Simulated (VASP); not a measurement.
## Te2Mo: electronic free energy of the static lattice less the lowest against volume, fitted and tested on a withheld row

System: Te2Mo, 8 Te and 4 Mo in the cell, space group P2_1/m. From the study “Te2Mo with AM05: from relaxation to properties”.

Method: AM05, no spin polarisation; plane waves and PAW (Te, Mo_sv); AM05, no spin polarisation; plane waves and PAW (Te, Mo_sv) (VASP 6.6.1). Settings shared by all rows: PAW datasets (Te, Mo_sv), PAW release PBE 64, 4×8×2 k-mesh, ENCUT 400 eV, ISMEAR 0, SIGMA 0.05 eV. Spin-orbit coupling is left out, and with elements this heavy it would split and shift bands near the Fermi level. The k-sampling is coarse for a metal, so the Fermi level, pressures and the shape of the cell carry errors. Magnetism was not tested. Modes at Γ alone can't show that the crystal is stable at other wave vectors. The bonds form layers, and without a dispersion term the spacing between them, and what depends on it, is unreliable. No search among competing phases was made, and a listed structure need not be the one stable at ambient conditions. All values are for a static lattice at zero temperature.

Each row is one run; the cell is scaled evenly and the fractional positions agree within 0.0002.

Computed values, one withheld:

```csv
volume (Å³/atom),electronic free energy of the static lattice less the lowest (meV/atom)
24.425,34.42
24.944,15.24
25.464,?
25.984,0.00
26.503,2.38
27.023,10.51
27.543,23.81
```

What electronic free energy of the static lattice less the lowest should the row at volume = 25.464 Å³/atom hold? Fit a suitable law to the other rows.

**Law.** Energy against volume follows the Birch–Murnaghan form, which is a polynomial in the Eulerian strain: third order, a cubic in t = (V/25.984)^(−2/3) − 1. In symbols, E = c0 + c1 t + c2 t² + c3 t³, with electronic free energy of the static lattice less the lowest in meV/atom.

**Fit.** Least squares on 6 rows gives c0 = -0.0014958, c1 = 52.8123, c2 = 17962.7 and c3 = 4573.85.

```csv
volume (Å³/atom),t,computed,fit,computed − fit
24.425,0.042112,34.42,34.419,0.001
24.944,0.027606,15.24,15.242,-0.002
25.984,0,0.00,-0.001,0.001
26.503,-0.013098,2.38,2.378,0.002
27.023,-0.0258,10.51,10.514,-0.004
27.543,-0.0381,23.81,23.808,0.002
```

The slope vanishes at t = -0.001471, so the minimum lies at V = 25.984 × (1 + t)^(−3/2) = 26.04 Å³/atom. There B = V d²E/dV² = (4/9)(1 + t)² (d²E/dt²) / V = 97.8 GPa.

Shape and fractional positions are held, so this modulus can lie above that of a cell free to relax.

**Prediction.** At volume = 25.464 Å³/atom, t = 0.013568, so the law predicts 4.033 meV/atom. The computed value is 4.06 meV/atom, 0.027 above the prediction. The row lies between fitted rows, so this is an interpolation. The miss is 13 times the rms residual of the fit, 0.002.

Measured cost of this study's runs, whether or not they are used above (VASP, SCF, AM05, Te2Mo, 12 atoms, k-mesh 4×8×2, cutoff 400 eV): 7 runs, 48 to 55 s each, on 8 MPI ranks of Intel Xeon 6975P-C (Granite Rapids), shared host.

[Lines on the potential files, build, host, timing and source positions are cut from VASP's logs without a mark.]

[Logs are printed without paths, hosts, clocks, repeated set-up lines and the standing remarks that a program may print on its own settings, such as how far it seeks lower states.]

[Hosts, paths, dates, database ids (printed as entryN), source tags and the programs' standing remarks are cut or masked in the printed files.]

[A measured line is paired with the nearest computed mode of its activity, which favours agreement.]

[In band tables of VASP the shares of atoms and orbitals are scaled to a sum of 1 inside the atoms' spheres.]
